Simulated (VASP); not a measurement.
# ZrOs (Pm-3m) in VASP: notebook

One crystal, ZrOs, is run at these levels: PBE; tasks: single point.

All numbers are computed with VASP 6.6.1; they aren't measurements. Logs are shortened: lines on timing, memory, paths and dates and some standing lists are left out, and cuts for length are marked.

## Step 1: The structure

Symmetry: Pm-3m, No. 221, cubic system. The conventional cell has a = 3.388 Å, b = 3.388 Å, c = 3.388 Å, α = 90.00°, β = 90.00°, γ = 90.00°. Zr (site symmetry m-3m) has 8 Os at 2.93 Å as nearest neighbours. Os (site symmetry m-3m) has 8 Zr at 2.93 Å as nearest neighbours.

## Step 2: Single point, PBE

File INCAR:

```
SYSTEM = ZrOs
ALGO = Fast
EDIFF = 1E-6
ENCUT = 520
GGA = PE
ISIF = 2
ISMEAR = 0
LASPH = .TRUE.
LCHARG = .FALSE.
LREAL = .FALSE.
LWAVE = .FALSE.
NBANDS = 17
NELM = 100
PREC = Accurate
SIGMA = 0.1
```

File KPOINTS:

```
k-points
0
G
  14 14 14
  0 0 0
```

File POSCAR:

```
ZrOs
1.0
    3.3881811074      0.0000000000      0.0000000000
    0.0000000000      3.3881811074      0.0000000000
    0.0000000000      0.0000000000      3.3881811074
Zr Os
1 1
Direct
    0.5000000000      0.5000000000      0.5000000000
    0.0000000000      0.0000000000      0.0000000000
```

Potentials or basis: VASP PAW PBE potentials, release 64 (Zr_sv, Os).

Started as:

```
> cat potpaw_PBE.64/Zr_sv/POTCAR potpaw_PBE.64/Os/POTCAR > POTCAR
> mpirun -np 1 vasp_std > vasp.out
```

OUTCAR:

```text
SYSTEM = ZrOs
   EDIFF = 1E-6
   ENCUT = 520
   GGA = PE
   ISIF = 2
   ISMEAR = 0
   LASPH = .TRUE.
   LREAL = .FALSE.
   NELM = 100
   PREC = Accurate

 ion  position               nearest neighbor table
   1  0.500  0.500  0.500-   2 2.93   2 2.93   2 2.93   2 2.93   2 2.93   2 2.93   2 2.93   2 2.93

   2  0.000  0.000  0.000-   1 2.93   1 2.93   1 2.93   1 2.93   1 2.93   1 2.93   1 2.93   1 2.93

  LATTYP: Found a simple cubic cell.
 ALAT       =     3.3881811074

  Lattice vectors:

 A1 = (   3.3881811074,   0.0000000000,   0.0000000000)
 A2 = (   0.0000000000,   3.3881811074,   0.0000000000)
 A3 = (   0.0000000000,   0.0000000000,   3.3881811074)

Analysis of symmetry for initial positions (statically):
=====================================================================
 Subroutine PRICEL returns:
 Original cell was already a primitive cell.

 Routine SETGRP: Setting up the symmetry group for a
 simple cubic supercell.

 Subroutine GETGRP returns: Found 48 space group operations
 (whereof 48 operations were pure point group operations)
 out of a pool of 48 trial point group operations.

The static configuration has the point symmetry O_h .

Analysis of symmetry for dynamics (positions and initial velocities):
=====================================================================
 Subroutine PRICEL returns:
 Original cell was already a primitive cell.

 Routine SETGRP: Setting up the symmetry group for a
 simple cubic supercell.

 Subroutine GETGRP returns: Found 48 space group operations
 (whereof 48 operations were pure point group operations)
 out of a pool of 48 trial point group operations.

The dynamic configuration has the point symmetry O_h .

 Subroutine INISYM returns: Found 48 space group operations
 (whereof 48 operations are pure point group operations),
 and found     1 'primitive' translations

----------------------------------------------------------------------------------------

                                     Primitive cell

  volume of cell :      38.8955

  direct lattice vectors                    reciprocal lattice vectors
     3.388181107  0.000000000  0.000000000     0.295143609  0.000000000  0.000000000
     0.000000000  3.388181107  0.000000000     0.000000000  0.295143609  0.000000000
     0.000000000  0.000000000  3.388181107     0.000000000  0.000000000  0.295143609

  length of vectors
     3.388181107  3.388181107  3.388181107     0.295143609  0.295143609  0.295143609

  position of ions in fractional coordinates (direct lattice)
     0.500000000  0.500000000  0.500000000
     0.000000000  0.000000000  0.000000000

  ion indices of the primitive-cell ions
   primitive index   ion index
                 1           1
                 2           2

----------------------------------------------------------------------------------------

 KPOINTS: k-points

Automatic generation of k-mesh.
 Grid dimensions read from file:
 generate k-points for:   14   14   14

 Generating k-lattice:

  Cartesian coordinates                     Fractional coordinates (reciprocal lattice)
     0.021081686  0.000000000  0.000000000     0.071428571  0.000000000  0.000000000
     0.000000000  0.021081686  0.000000000     0.000000000  0.071428571  0.000000000
     0.000000000  0.000000000  0.021081686     0.000000000  0.000000000  0.071428571

  Length of vectors
     0.021081686  0.021081686  0.021081686

  Shift w.r.t. Gamma in fractional coordinates (k-lattice)
     0.000000000  0.000000000  0.000000000

 Subroutine IBZKPT returns following result:
 ===========================================

 Found    120 irreducible k-points:

 Following reciprocal coordinates:
            Coordinates               Weight
  0.000000  0.000000  0.000000      1.000000
  0.071429  0.000000  0.000000      6.000000
  0.142857  0.000000  0.000000      6.000000
  0.214286  0.000000  0.000000      6.000000
  0.285714  0.000000  0.000000      6.000000
  0.357143  0.000000  0.000000      6.000000
[... 16 lines left out ...]
  0.285714  0.214286  0.000000     24.000000
  0.357143  0.214286  0.000000     24.000000
 [... further k-points ...]
   k-points           NKPTS =    120   k-points in BZ     NKDIM =    120   number of bands    NBANDS=     17
   number of dos      NEDOS =    301   number of ions     NIONS =      2
   total plane-waves  NPLWV =  21952
   dimension x,y,z NGX =    28 NGY =   28 NGZ =   28
   dimension x,y,z NGXF=    56 NGYF=   56 NGZF=   56
   ions per type =               1   1
   NGX,Y,Z   is equivalent  to a cutoff of  13.74, 13.74, 13.74 a.u.
   NGXF,Y,Z  is equivalent  to a cutoff of  27.48, 27.48, 27.48 a.u.
 SYSTEM =  ZrOs
   PREC   = accura    normal or accurate (medium, high low for compatibility)
   ISTART =      0    job   : 0-new  1-cont  2-samecut
   ICHARG =      2    charge: 1-file 2-atom 10-const
   ISPIN  =      1    spin polarized calculation?
   LNONCOLLINEAR =      F non collinear calculations
   LSORBIT =      F    spin-orbit coupling
   LASPH  =      T    aspherical Exc in radial PAW
   ENCUT  =  520.0 eV  38.22 Ry    6.18 a.u.   6.30  6.30  6.30*2*pi/ulx,y,z
   NELM   =    100;   NELMIN=  2; NELMDL= -5     # of ELM steps
   EDIFF  = 0.1E-05   stopping-criterion for ELM
   LREAL  =      F    real-space projection
   EDIFFG = 0.1E-04   stopping-criterion for IOM
   NSW    =      0    number of steps for IOM
   IBRION =     -1    ionic relax: 0-MD 1-quasi-New 2-CG
   NFREE  =      0    steps in history (QN), initial steepest desc. (CG)
   ISIF   =      2    stress and relaxation
   ISYM   =      2    0-nonsym 1-usesym 2-fastsym
   POTIM  = 0.5000    time-step for ionic-motion
   TEBEG  =    0.0;   TEEND  =   0.0 temperature during run
   PSTRESS=    0.0 pullay stress
   NELECT =      20.0000    total number of electrons
   NUPDOWN=      -1.0000    fix difference up-down
   EMIN   =  10.00;   EMAX   =-10.00  energy-range for DOS
   EFERMI =   0.00;   METHOD = LEGACY
   ISMEAR =     0;   SIGMA  =   0.10  broadening in eV -4-tet -1-fermi 0-gaus
   EFERMI_NEDOS =   21; number of points for ismear=-14 and -15
   IALGO  =     68    algorithm
   IMIX   =      4    mixing-type and parameters
     AMIX     =   0.40;   BMIX     =  1.00
     AMIX_MAG =   1.60;   BMIX_MAG =  1.00
  volume/ion in A,a.u.               =      19.45       131.24
  Fermi-wavevector in a.u.,A,eV,Ry     =   1.311550  2.478470 23.404247  1.720164
  Thomas-Fermi vector in A             =   2.442004
   LORBIT       =      0    0 simple, 1 ext, 2 COOP (PROOUT), +10 PAW based schemes
   GGA     = PE    functional components
   LHFCALC =     F    Hartree Fock is set to
   AEXX    =    0.0000 exact exchange contribution
   IVDW    =     0    specifies the selected vdW correction
   LEPSILON=     F    determine dielectric tensor
   LRPA    =     F    only Hartree local field effects (RPA)
 non-spin polarized calculation
 RMM-DIIS sequential band-by-band and
 Gauss-broadening in eV      SIGMA  =   0.10
  energy-cutoff  :      520.00
  volume of cell :       38.90
 maximum number of plane-waves:      1064
 NGX is ok and might be reduce to    28
   NGX = 13   NGY = 13   NGZ = 13

 number of electron      20.0000000 magnetization

 Free energy of the ion-electron system (eV)
  ---------------------------------------------------
  ext. energy  EPLUGINS =         0.00000000
  ---------------------------------------------------
  free energy    TOTEN  =       -20.70894011 eV

  energy without entropy =      -20.70724817  energy(sigma->0) =      -20.70809414

 E-fermi :   8.4553     XC(G=0): -12.0575

 val. band max:        8.3953080726   @ k =   0.5000   0.3571   0.0714
 cond. band min:       8.4789745509   @ k =   0.3571   0.0714   0.0000
 fundamental gap:      0.0836664782
 Fermi energy:         8.4552718347

 k-point     1 :       0.0000    0.0000    0.0000
  band No.  band energies     occupation
      1     -40.6403      2.00000
      2     -18.5025      2.00000
      3     -18.5025      2.00000
      4     -18.5025      2.00000
      5       0.9663      2.00000
      6       4.0256      2.00000
[... 9 lines left out ...]
     16      15.7604      0.00000
     17      15.7604      0.00000

 k-point     2 :       0.0714    0.0000    0.0000
  band No.  band energies     occupation
      1     -40.6389      2.00000
      2     -18.5199      2.00000
      3     -18.5017      2.00000
      4     -18.5017      2.00000
      5       1.0641      2.00000
      6       4.0721      2.00000
[... 9 lines left out ...]
     16      15.4060      0.00000
     17      16.2534      0.00000

 k-point     3 :       0.1429    0.0000    0.0000
  band No.  band energies     occupation
      1     -40.6353      2.00000
      2     -18.5682      2.00000
      3     -18.4994      2.00000
      4     -18.4994      2.00000
      5       1.3510      2.00000
      6       4.2097      2.00000
[... 9 lines left out ...]
     16      14.5752      0.00000
     17      17.3332      0.00000

 k-point     4 :       0.2143    0.0000    0.0000
  band No.  band energies     occupation
      1     -40.6300      2.00000
      2     -18.6372      2.00000
      3     -18.4961      2.00000
      4     -18.4961      2.00000
      5       1.8075      2.00000
      6       4.4322      2.00000
[... 9 lines left out ...]
     16      13.6834      0.00000
     17      18.6448      0.00000
[... 343 lines left out ...]
      1     -40.6204      2.00000
      2     -18.6348      2.00000
      3     -18.6110      2.00000
      4     -18.4869      2.00000
      5       2.4781      2.00000
      6       4.6955      2.00000
[... 9 lines left out ...]
     16      14.9893      0.00000
     17      16.8149      0.00000

 k-point    23 :       0.2857    0.2143    0.0000
  band No.  band energies     occupation
      1     -40.6150      2.00000
      2     -18.6958      2.00000
      3     -18.6129      2.00000
      4     -18.4817      2.00000
      5       2.9110      2.00000
      6       4.7944      2.00000
[... 9 lines left out ...]
     16      14.3405      0.00000
     17      17.3950      0.00000

 k-point    24 :       0.3571    0.2143    0.0000
  band No.  band energies     occupation
      1     -40.6100      2.00000
      2     -18.7580      2.00000
      3     -18.6066      2.00000
      4     -18.4769      2.00000
      5       3.3543      2.00000
      6       4.8288      2.00000
[... 9 lines left out ...]
     16      13.6864      0.00000
     17      18.2108      0.00000

 [... further k-points ...]

------------------------ aborting loop because EDIFF is reached ----------------------------------------

  FORCE on cell =-STRESS in cart. coord.  units (eV):
  Direction    XX          YY          ZZ          XY          YZ          ZX
  --------------------------------------------------------------------------------------
  -------------------------------------------------------------------------------------
  Total       -3.9902353     -3.9902353     -3.9902353     -0.0000000     -0.0000000      0.0000000
  in kB     -164.3649609   -164.3649609   -164.3649609     -0.0000000     -0.0000000      0.0000000
  external PRESSURE =    -164.3649609 kB  Pullay stress =       0.0000000 kB

 VOLUME and BASIS-vectors are now :
 -----------------------------------------------------------------------------
  energy-cutoff  :      520.00
  volume of cell :       38.90
      direct lattice vectors                 reciprocal lattice vectors
     3.388181107  0.000000000  0.000000000     0.295143609  0.000000000  0.000000000
     0.000000000  3.388181107  0.000000000     0.000000000  0.295143609  0.000000000
     0.000000000  0.000000000  3.388181107     0.000000000  0.000000000  0.295143609

 POSITION                                       TOTAL-FORCE (eV/Angst)
 -----------------------------------------------------------------------------------
      1.69409      1.69409      1.69409         0.000000      0.000000      0.000000
      0.00000      0.00000      0.00000         0.000000      0.000000      0.000000
 -----------------------------------------------------------------------------------
    total drift:                                0.000000      0.000000      0.000000

  FREE ENERGIE OF THE ION-ELECTRON SYSTEM (eV)
  ---------------------------------------------------
  free  energy   TOTEN  =       -20.7089401091 eV

  energy  without entropy=      -20.7072481705  energy(sigma->0) =      -20.70809414
```

It took 94 s on 1 thread of Intel Xeon Platinum 8259CL at 2.50GHz (Skylake/Cascade Lake), shared host; peak memory 0.22 GiB.

What came out:

| Property | Result |
| --- | --- |
| Free energy | -20.7089 eV |
| Pressure | -16.4 GPa |
| Band gap on the k mesh | none (metal or under the smearing width) |

Caveat: so large a pressure means that the cell lies far from this level's equilibrium, or that cutoff or potentials fall short.

## Step 3: Single point, PBE

This run uses another cell than the first one, of 17.37 Å³/atom, 0.893 times its volume.

File INCAR:

```
  PREC = Accurate
  ENCUT = 520
  EDIFF = 1E-6
  ISMEAR = 0
  SIGMA = 0.1
  LREAL = False
  LASPH = True
  NELM = 100
  ALGO = Fast
  ISIF = 2
  LWAVE = False
  LCHARG = True
  GGA = PE
  LELF = True
  LVHAR = True
  NBANDS = 17
```

File KPOINTS:

```
Automatic mesh
0
Gamma
  6 6 6
```

File POSCAR:

```
ZrOs
1.0
    3.2630000000      0.0000000000      0.0000000000
    0.0000000000      3.2630000000      0.0000000000
    0.0000000000      0.0000000000      3.2630000000
Zr Os
1 1
Direct
    0.5000000000      0.5000000000      0.5000000000
    0.0000000000      0.0000000000      0.0000000000
```

Potentials or basis: VASP PAW PBE potentials, release 64 (Zr_sv, Os).

Started as:

```
> cat potpaw_PBE.64/Zr_sv/POTCAR potpaw_PBE.64/Os/POTCAR > POTCAR
> mpirun -np 1 vasp_std > vasp.out
```

Run time: 9.7 s. Hardware: 1 thread of Intel Xeon Platinum 8488C (Sapphire Rapids), shared host; peak memory 0.13 GiB.

It converged, with:

```yaml
Free_energy: -20.8267 eV
Pressure: 4.0 GPa
Band_gap_on_the_k_mesh: none (metal or under the smearing width)
```

Levels at points of the mesh, in eV from the Fermi level:
| k point | band 7 | band 8 | band 9 | band 10 | band 11 | band 12 | band 13 | band 14 |
| --- | --- | --- | --- | --- | --- | --- | --- | --- |
| (0.00, 0.00, 0.00) | -5.39 | -1.82 | -1.82 | -1.82 | 1.95 | 1.95 | 5.01 | 5.01 |
| (0.50, 0.00, 0.00) | -3.70 | -1.92 | -1.92 | -1.27 | -0.95 | 0.80 | 0.82 | 0.82 |
| (0.50, 0.50, 0.00) | -3.53 | -3.53 | 0.26 | 0.36 | 1.02 | 1.02 | 2.62 | 4.92 |
| (0.50, 0.50, 0.50) | -3.12 | -2.32 | -2.32 | -2.32 | 0.35 | 0.35 | 3.70 | 5.10 |

[end of part 1 of 2]
